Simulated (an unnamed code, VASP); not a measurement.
## Si6P2O17 (amorphous 86SiO2-14P2O5 (mol %)) in two plane-wave programs

One calculation is typed for both programs; each brings its own data sets. How far apart do they land? Of the first pair: The structure shown is the start of the unnamed-code relaxation below; VASP solves that cell, so the two are compared at the walk's first step.

Method: plane waves, with VASP 6.6.1 beside it; PBE, in the unnamed code.

### 1. Set-up

The cell holds 100 atoms: 24 Si, 8 P and 68 O. Its edges and angles: a = 11.399 Å, b = 11.399 Å, c = 11.399 Å, α = 90.0°, β = 90.0°, γ = 90.0°. As first built, before any earlier steps moved the atoms or strained the cell (in the runner's words): 100 atoms (24 Si, 8 P, 68 O) placed at random at 2.25 g/cm^3, melted at 5000 K for 10 ps at fixed volume with the Morse and Coulomb pair potential with partial charges (Pedone, Malavasi, Menziani, Cormack and Segre, J. Phys. Chem. B 110, 11780 (2006)). Quenched from 5000 K to 300 K at 50 K/ps and fixed volume, held 5 ps, then minimised at fixed cell.

### 2. The unnamed code: relaxation, PBE

The unnamed code runs on its default PAW (the set named soft_2) files.

The two programs are compared at the cell with which this relaxation starts, whose forces are those of its first step.

Input file input.yaml:

```yaml
crystal:
  lattice:
    - [11.3993, 0.0, 0.0]
    - [0.0, 11.3993, 0.0]
    - [0.0, 0.0, 11.3993]
  atoms:
    - { symbol: Si, position: [0.73794, 0.46671, 0.48781] }
    - { symbol: Si, position: [0.5358, 0.94759, 0.16338] }
    - { symbol: Si, position: [0.48121, 0.5914, 0.51945] }
    - { symbol: Si, position: [0.92071, 0.63208, 0.61749] }
    - { symbol: Si, position: [0.72308, 0.8585, 0.35015] }
    - { symbol: Si, position: [0.0557, 0.50732, 0.83128] }
    - { symbol: Si, position: [0.86225, 0.50384, 0.05029] }
    - { symbol: Si, position: [0.05272, 0.9422, 0.16678] }
    - { symbol: Si, position: [0.38842, 0.85151, 0.94857] }
    - { symbol: Si, position: [0.53878, 0.71272, 0.76176] }
    - { symbol: Si, position: [0.92926, 0.08831, 0.97549] }
    - { symbol: Si, position: [0.30288, 0.95789, 0.26926] }
    - { symbol: Si, position: [0.37799, 0.68768, 0.2914] }
    - { symbol: Si, position: [0.68212, 0.29676, 0.6983] }
    - { symbol: Si, position: [0.13048, 0.55579, 0.31977] }
    - { symbol: Si, position: [0.84855, 0.07346, 0.7269] }
    - { symbol: Si, position: [0.73365, 0.84218, 0.62748] }
    - { symbol: Si, position: [0.62232, 0.48251, 0.90579] }
    - { symbol: Si, position: [0.41261, 0.50078, 0.09089] }
    - { symbol: Si, position: [0.29864, 0.07867, 0.81851] }
    - { symbol: Si, position: [0.79512, 0.32547, 0.25076] }
    - { symbol: Si, position: [0.22927, 0.3302, 0.20417] }
    - { symbol: Si, position: [0.26352, 0.17591, 0.44477] }
    - { symbol: Si, position: [0.13964, 0.26674, 0.94488] }
    - { symbol: P, position: [0.47968, 0.12962, 0.61279] }
    - { symbol: P, position: [0.11536, 0.80456, 0.51583] }
    - { symbol: P, position: [0.89667, 0.08096, 0.34658] }
    - { symbol: P, position: [0.92507, 0.70561, 0.22653] }
    - { symbol: P, position: [0.23745, 0.45733, 0.54886] }
    - { symbol: P, position: [0.09947, 0.04791, 0.63072] }
[... 64 atom lines left out ...]
    - { symbol: O, position: [0.18989, 0.95194, 0.18193] }
    - { symbol: O, position: [0.9878, 0.09051, 0.69017] }
    - { symbol: O, position: [0.24227, 0.32841, 0.51554] }
    - { symbol: O, position: [0.23853, 0.76686, 0.5356] }
    - { symbol: O, position: [0.87237, 0.6259, 0.13091] }
    - { symbol: O, position: [0.64954, 0.39133, 0.79821] }
kpoints:
  mp_grid: { grid: [1, 1, 1] }
hamiltonian:
  xc: pbe
scf:
  occupations: { method: fermi_dirac, width: 0.025 }
output:
  forces: true
relax:
  f_tol: 0.04
  max_steps: 250
  cell: {}
```

On the command line:

```bash
$ dft run input.yaml --threads 4 --pin off --max-ram 8192MiB --backend cpu --events-out ev --progress --plain --runs-dir out
```

Numbers of over 12 decimals in the logs are rounded to 6 here.

The program printed:

```text
Engine: dft, aarch64-unknown-linux-gnu
Pseudopotentials: kind: paw
Pseudopotential: Si, paw, valence charge 4, recommended cutoff 420 eV (normal), Si.paw
Pseudopotential: P, paw, valence charge 5, recommended cutoff 420 eV (normal), P.paw
Pseudopotential: O, paw, valence charge 6, recommended cutoff 420 eV (normal), O.paw
Functional definition: PBE
  parameter kappa = 0.804
  parameter beta = 0.066725
  exchange = pbe_x(kappa = kappa, mu = beta*pi^2/3)
  correlation = pbe_c(beta = beta)
Crystal: 100 atoms, lattice volume = 1481.271 Å³
Basis set: ecut = 420 eV, 28887 PW (Γ), exchange–correlation on 160×160×160 points (8 copies of the dense FFT grid, shifted against one another)
Bands: 372, of which v1, the nominal top of the filled ones, is band 272 counted from 1 (271 counted from 0)
Symmetry: 1 space group operations
Space group: P1 (ITA 1), of the structure as read, at distance tolerance 1.1e-4 Å
k-points: 1
Non-local potential: Si, projectors of the file, l = 0: 2, l = 1: 2, l = 2: 2
Non-local potential: P, projectors of the file, l = 0: 2, l = 1: 2, l = 2: 2
Non-local potential: O, projectors of the file, l = 0: 2, l = 1: 2, l = 2: 1
PAW form: soft (Blöchl's): semilocal exchange-correlation on the pseudo side does not see the compensation charge
PAW one-centre angular grid: Si, 110 points (default); XC on 64 Gauss nodes
PAW one-centre angular grid: P, 110 points (default); XC on 64 Gauss nodes
PAW one-centre angular grid: O, 110 points (default); XC on 64 Gauss nodes
Initial density: superposition of atomic densities (neutral atoms: chi_scale 0, normalization atom), corrected by the library's trained network
Initial wavefunctions: pseudopotential atomic-orbital guess
Functional: x = pbe(κ = 0.804, μ = 0.219515), c = pbe(β = 0.066725)
SCF iter   1: F=—  HF=-59967.815567 eV  |F-HF|=—  |Δ(HF+E_count)|=         —  Δρ=3.18e-3  dr2=2.22e-1  ethr=1.77e-3  ⟨swp⟩=7.0  Hψ=1957  notcnv=0  defer=73
preconditioner: auto → Resta (q_TF=auto, 2.309 Å⁻¹)  ε∞=2.9  [insulator: Δε(μ)=3.173 eV  Ē_g=16.418 eV  σ=0.025 eV  W_gap=1.00  n_scr=304 (ndim 8)  ℏωp=22.5 eV  f_vac=0.245  D(μ)=0.00/eV (n_scr^D=0)  ε∞_Penn≈2.9]
SCF iter   2: F=—  HF=-59967.774963 eV  |F-HF|=—  |Δ(HF+E_count)|=   4.06e-2  Δρ=1.59e-3  dr2=4.75e-2  ethr=4.08e-5  ⟨swp⟩=3.0  Hψ=662  notcnv=0  defer=92
SCF iter   3: F=—  HF=-59967.767482 eV  |F-HF|=—  |Δ(HF+E_count)|=   7.48e-3  Δρ=6.69e-4  dr2=1.46e-2  ethr=8.74e-6  ⟨swp⟩=3.0  Hψ=497  notcnv=0  defer=92
SCF iter   4: F=—  HF=-59967.763539 eV  |F-HF|=—  |Δ(HF+E_count)|=   3.94e-3  Δρ=2.91e-4  dr2=1.44e-3  ethr=2.69e-6  ⟨swp⟩=3.0  Hψ=512  notcnv=0  defer=92
SCF iter   5: F=—  HF=-59967.763332 eV  |F-HF|=—  |Δ(HF+E_count)|=   2.07e-4  Δρ=1.52e-4  dr2=3.08e-4  ethr=2.64e-7  ⟨swp⟩=2.0  Hψ=644  notcnv=0  defer=92
SCF iter   6: F=—  HF=-59967.763295 eV  |F-HF|=—  |Δ(HF+E_count)|=   3.69e-5  Δρ=3.98e-5  dr2=2.16e-5  ethr=5.67e-8  ⟨swp⟩=3.0  Hψ=554  notcnv=0  defer=92
SCF iter   7: F=—  HF=-59967.763382 eV  |F-HF|=—  |Δ(HF+E_count)|=   8.68e-5  Δρ=2.36e-5  dr2=7.08e-6  ethr=3.97e-9  ⟨swp⟩=3.0  Hψ=604  notcnv=0  defer=92
SCF iter   8: F=—  HF=-59967.763381 eV  |F-HF|=—  |Δ(HF+E_count)|=   7.13e-7  Δρ=6.87e-6  dr2=6.82e-7  ethr=1.30e-9  ⟨swp⟩=3.0  Hψ=495  notcnv=0  defer=92
SCF iter   9: F=-59967.763381 eV  HF=-59967.763381 eV  |F-HF|=4.70e-8  |Δ(HF+E_count)|=   6.09e-8  Δρ=2.49e-6  dr2=9.08e-8  ethr=1.84e-11  ⟨swp⟩=3.0  Hψ=1363  notcnv=0
SCF 1 converged in 9 iterations: F = -59967.763381 eV  dr2 = 9.08e-8
  greatest PAW one-centre occupation: 0.874 electrons in one spin orbital (limit 2), on the O atom at site 82 (counted from 0), in its partial waves of l = 0
relax step   1: F+E_penalty+E_count = -59967.76338093 eV  Δ(F+E_penalty+E_count) = +0.000e0 eV  max|allowed force component| = 3.662e0 eV/Å  Δτ_max = 0.0000 Å  P = +0.456 GPa  Ω = 1481.271 Å³  (9 SCF iters, dr2 threshold 1.00e-7 eV, accepted)
Crystal: 100 atoms, lattice volume = 1467.242 Å³
Basis set: ecut = 420 eV, 28579 PW (Γ), exchange–correlation on 160×160×160 points (8 copies of the dense FFT grid, shifted against one another)
Initial density: handed on by an earlier stage of this run
Initial wavefunctions: those handed on with the density
iter 1 solved again at ethr=1.18e-4 eV; its pass at ethr=3.10e-3 eV (dr2=6.42e-1 eV) is discarded
SCF iter   1: F=—  HF=-59969.913208 eV  |F-HF|=—  |Δ(HF+E_count)|=         —  Δρ=8.22e-3  dr2=6.48e-1  ethr=1.18e-4  ⟨swp⟩=9.0  Hψ=1992  notcnv=0  defer=1
preconditioner: auto → Resta (q_TF=auto, 2.312 Å⁻¹)  ε∞=2.9  [insulator: Δε(μ)=2.909 eV  Ē_g=16.462 eV  σ=0.025 eV  W_gap=1.00  n_scr=304 (ndim 8)  ℏωp=22.6 eV  f_vac=0.240  D(μ)=0.00/eV (n_scr^D=0)  ε∞_Penn≈2.9]
SCF iter   2: F=—  HF=-59969.776086 eV  |F-HF|=—  |Δ(HF+E_count)|=   1.37e-1  Δρ=4.20e-3  dr2=1.38e-1  ethr=1.18e-4  ⟨swp⟩=10.0  Hψ=722  notcnv=0  defer=1
[...]
-0.007820       0.002860      -0.000471
        0.002862      -0.014182       0.002954
       -0.000470       0.002955      -0.010169
  P = ⅓ Tr σ = -0.0107 GPa (-0.107 kbar)
--- Relaxed structure (19 steps of the walk, 16 accepted, 2 SCFs on fresh bases) ---
  F+E_penalty+E_count = -59973.58418678 eV   max|allowed force component| = 1.413e-2 eV/Å   (the final SCF, on the basis selected at the relaxed cell)
  cell:  # Å, volume = 1405.6946 Å³
    - [11.201983, 0.030870, -0.112574]
    - [0.030870, 11.147605, -0.022021]
    - [-0.112574, -0.022021, 11.258048]
  atoms:
    - { symbol: Si, position: [0.741317, 0.442961, 0.496340] }
    - { symbol: Si, position: [0.544074, 0.944939, 0.152998] }
    - { symbol: Si, position: [0.479258, 0.566623, 0.510897] }
    - { symbol: Si, position: [0.915165, 0.624400, 0.614983] }
    - { symbol: Si, position: [0.732047, 0.865950, 0.343634] }
    - { symbol: Si, position: [0.042170, 0.518760, 0.848413] }
    - { symbol: Si, position: [0.852847, 0.519082, 0.060110] }
    - { symbol: Si, position: [0.056912, 0.961539, 0.200000] }
    - { symbol: Si, position: [0.385540, 0.850883, 0.941288] }
    - { symbol: Si, position: [0.523831, 0.708448, 0.745523] }
    - { symbol: Si, position: [0.927226, 0.098291, 0.980995] }
    - { symbol: Si, position: [0.321219, 0.964025, 0.275716] }
    - { symbol: Si, position: [0.388793, 0.682921, 0.284446] }
    - { symbol: Si, position: [0.684252, 0.289308, 0.713902] }
    - { symbol: Si, position: [0.142390, 0.549554, 0.322666] }
    - { symbol: Si, position: [0.855471, 0.062031, 0.737557] }
    - { symbol: Si, position: [0.730005, 0.832892, 0.623435] }
    - { symbol: Si, position: [0.619664, 0.493510, 0.906802] }
    - { symbol: Si, position: [0.409318, 0.507855, 0.082190] }
    - { symbol: Si, position: [0.295712, 0.077046, 0.807138] }
    - { symbol: Si, position: [0.789621, 0.318269, 0.241990] }
    - { symbol: Si, position: [0.238072, 0.329160, 0.199312] }
    - { symbol: Si, position: [0.268484, 0.176515, 0.439813] }
    - { symbol: Si, position: [0.141876, 0.270776, 0.935818] }
    - { symbol: P, position: [0.483834, 0.140127, 0.610075] }
    - { symbol: P, position: [0.122031, 0.796749, 0.530060] }
    - { symbol: P, position: [0.890368, 0.093653, 0.357339] }
    - { symbol: P, position: [0.935251, 0.713150, 0.235224] }
    - { symbol: P, position: [0.241623, 0.437631, 0.538542] }
    - { symbol: P, position: [0.095941, 0.041425, 0.628922] }
    - { symbol: P, position: [0.201422, 0.655026, 0.993830] }
    - { symbol: P, position: [0.669454, 0.168794, 0.060233] }
    - { symbol: O, position: [0.463189, 0.634440, 0.636365] }
    - { symbol: O, position: [0.014801, 0.200132, 0.931901] }
    - { symbol: O, position: [0.798701, 0.954163, 0.662251] }
    - { symbol: O, position: [0.299389, 0.032136, 0.399406] }
    - { symbol: O, position: [0.649525, 0.038692, 0.111452] }
    - { symbol: O, position: [0.426257, 0.775220, 0.827608] }
    - { symbol: O, position: [0.999589, 0.824465, 0.190091] }
    - { symbol: O, position: [0.0099702, 0.619707, 0.304397] }
    - { symbol: O, position: [0.702372, 0.838816, 0.479440] }
    - { symbol: O, position: [0.402048, 0.094424, 0.714176] }
    - { symbol: O, position: [0.157074, 0.119160, 0.538666] }
    - { symbol: O, position: [0.245891, 0.199836, 0.863730] }
    - { symbol: O, position: [0.150258, 0.523206, 0.465977] }
    - { symbol: O, position: [0.608436, 0.814314, 0.695998] }
    - { symbol: O, position: [0.565408, 0.048296, 0.563775] }
    - { symbol: O, position: [0.620263, 0.859769, 0.249190] }
    - { symbol: O, position: [0.046319, 0.921591, 0.580674] }
    - { symbol: O, position: [0.547903, 0.251789, 0.671824] }
    - { symbol: O, position: [0.396700, 0.201059, 0.518029] }
    - { symbol: O, position: [1.012657, 0.034438, 0.319306] }
    - { symbol: O, position: [0.369120, 0.825604, 0.276517] }
    - { symbol: O, position: [0.794539, 0.996213, 0.316392] }
    - { symbol: O, position: [0.596842, 0.613702, 0.829303] }
    - { symbol: O, position: [0.372345, 0.467649, 0.489253] }
[...]
- { symbol: O, position: [0.832787, 0.757346, 0.315932] }
    - { symbol: O, position: [0.882170, 0.131172, 0.481326] }
    - { symbol: O, position: [0.199131, 0.966428, 0.190273] }
    - { symbol: O, position: [0.987170, 0.106764, 0.685400] }
    - { symbol: O, position: [0.210346, 0.314462, 0.482623] }
    - { symbol: O, position: [0.226666, 0.776378, 0.608998] }
    - { symbol: O, position: [0.871978, 0.650952, 0.128818] }
    - { symbol: O, position: [0.668909, 0.388859, 0.818813] }
```

Wall time 5.6 min (4 threads of Arm Neoverse V1, shared host); peak memory 1.8 GiB.

### 3. VASP: single point, PBE, start cell, pair 1

The same cell, functional, mesh and smearing now go to VASP, with its own data sets.

Lines of VASP's logs that name or quote its potential files are left out.

Input file INCAR:

```
SYSTEM = Si6P2O17
PREC = Accurate
ENCUT = 520
EDIFF = 1E-06
NELM = 120
ISMEAR = -1
SIGMA = 0.025
LREAL = Auto
ALGO = Normal
GGA = PE
NBANDS = 344
LORBIT = 11
LWAVE = .FALSE.
LCHARG = .FALSE.
ISIF = 2
LASPH = .TRUE.
GGA_COMPAT = .FALSE.
EFERMI = MIDGAP
NCORE = 2
```

Input file POSCAR:

```
Si6P2O17
1.0
   11.3993000000      0.0000000000      0.0000000000
    0.0000000000     11.3993000000      0.0000000000
    0.0000000000      0.0000000000     11.3993000000
Si P O
24 8 68
Direct
    0.7379400490      0.4667128683      0.4878106550
    0.5357960577      0.9475932733      0.1633784531
    0.4812137587      0.5913959629      0.5194529489
    0.9207056574      0.6320826717      0.6174940567
    0.7230794873      0.8585000833      0.3501530796
    0.0556964024      0.5073206250      0.8312791136
    0.8622459274      0.5038379550      0.0502925618
    0.0527225356      0.9421982052      0.1667821708
    0.3884185871      0.8515084260      0.9485670173
    0.5387786969      0.7127192021      0.7617573009
    0.9292588141      0.0883124402      0.9754897231
    0.3028782469      0.9578921513      0.2692621477
    0.3779881221      0.6876825770      0.2914038581
    0.6821208320      0.2967638364      0.6982972639
    0.1304816962      0.5557885133      0.3197740212
    0.8485521041      0.0734606511      0.7269042836
    0.7336503119      0.8421832920      0.6274771258
    0.6223189143      0.4825120841      0.9057924609
    0.4126130552      0.5007763635      0.0908915460
    0.2986411446      0.0786714974      0.8185063995
    0.7951189985      0.3254673533      0.2507610116
    0.2292684639      0.3301957138      0.2041704315
    0.2635161808      0.1759143105      0.4447729247
    0.1396401533      0.2667356768      0.9448825805
    0.4796785768      0.1296219943      0.6127920135
    0.1153579606      0.8045581746      0.5158299194
    0.8966690937      0.0809611116      0.3465826849
    0.9250743467      0.7056135026      0.2265314537
    0.2374531769      0.4573263271      0.5488582632
    0.0994710202      0.0479064504      0.6307229391
[... 64 atom lines left out ...]
    0.1898888528      0.9519356452      0.1819322239
    0.9877974963      0.0905143298      0.6901739581
    0.2422692621      0.3284061302      0.5155404279
    0.2385321906      0.7668628775      0.5356030633
    0.8723693560      0.6258980815      0.1309115472
    0.6495398840      0.3913310466      0.7982069074
```

Input file KPOINTS:

```
Automatic mesh
0
Gamma
1 1 1
0 0 0
```

PAW data sets: Si, P and O (PBE family, release 64).

On the command line:

```bash
$ mpirun -np 8 vasp_gam
```

The program printed:

```text
[banner, memory and clock lines left out]
running    8 mpi-ranks, on    1 nodes
[...]
LDA part: xc-table for (Slater+PW92), standard interpolation
 POSCAR, INCAR and KPOINTS ok, starting setup
[...]
entering main loop
       N       E                     dE             d eps       ncg     rms          rms(c)
DAV:   1     0.523140604629E+04    0.52314E+04   -0.32091E+05   712   0.153E+03
DAV:   2    -0.378276103709E+03   -0.56097E+04   -0.54341E+04   848   0.378E+02
DAV:   3    -0.856694013901E+03   -0.47842E+03   -0.47530E+03   808   0.119E+02
DAV:   4    -0.867102174586E+03   -0.10408E+02   -0.10363E+02   840   0.187E+01
[...]
DAV:  19    -0.757673448148E+03    0.28444E-05   -0.93861E-06   816   0.656E-03    0.864E-03
DAV:  20    -0.757673445712E+03    0.24364E-05   -0.28965E-06   648   0.520E-03    0.257E-03
DAV:  21    -0.757673445377E+03    0.33421E-06   -0.89770E-07   544   0.386E-03
   1 F= -.75767345E+03 E0= -.75767345E+03  d E =0.000000E+00
```

Hardware: 8 MPI ranks of Intel Xeon 6975P-C (Granite Rapids), shared host.

OUTCAR, selected parts (step 3):

```text
  FREE ENERGIE OF THE ION-ELECTRON SYSTEM (eV)
  ---------------------------------------------------
  free  energy   TOTEN  =      -757.6734453774 eV

  energy  without entropy=     -757.6734453774  energy(sigma->0) =     -757.67344538
```

The run ends at a pressure of 0.21 GPa, with forces up to 4.7 eV/Å.

### 4. Side by side

Known differences besides the potentials themselves: the cutoff is 420 eV in the unnamed code and 520 eV in VASP (PREC = Accurate, projectors in real space). Total energies have different zeros and are not compared.

Forces on 10 of the 100 atoms, those with the largest forces and the largest differences (eV/Å; atoms numbered as in POSCAR):

| atom | unnamed code x, y, z | VASP x, y, z |
| --- | --- | --- |
| Si5 | 2.353, 2.100, -0.941 | 2.357, 2.073, -0.960 |
| Si15 | 3.076, -0.507, 1.012 | 2.991, -0.476, 1.020 |
| P25 | 1.249, -2.732, -1.069 | 1.192, -2.621, -1.030 |
| P26 | 3.041, -1.163, -3.662 | 2.929, -1.140, -3.544 |
| P27 | 0.964, -1.186, 2.386 | 0.958, -1.167, 2.296 |
| P31 | -1.212, -1.368, 3.524 | -1.154, -1.346, 3.429 |
| O37 | -0.299, -1.481, 1.006 | -0.221, -1.330, 0.955 |
| O49 | -1.571, 2.506, 2.310 | -1.525, 2.460, 2.245 |
| O66 | -0.214, 0.014, -2.627 | -0.120, 0.049, -2.476 |
| O84 | -1.780, -1.858, 1.151 | -1.662, -1.716, 1.093 |

The forces differ by 47 meV/Å r.m.s., which is 4.9 % of the r.m.s. force of 0.967 eV/Å (both taken over all components).

### 5. The unnamed code: relaxation, PBE

This run makes the geometry at which the two programs are then compared. The cell compared in this pair holds 1405.69 Å³, against 1481.27 Å³ for the pair before.

The structure compared here is the end of the unnamed-code relaxation.

This is the run of step 2 again, met here at its other cell.

(Continued in part 2 of 2.)

[Lines on the potential files, build, host, timing and source positions are cut from VASP's logs without a mark.]

[Logs are printed without paths, hosts, clocks, repeated set-up lines and the standing remarks that a program may print on its own settings, such as how far it seeks lower states.]

[Hosts, paths, dates, database ids (printed as entryN), source tags and the programs' standing remarks are cut or masked in the printed files.]

[VASP runs that did not converge can be left out without a line of their own.]
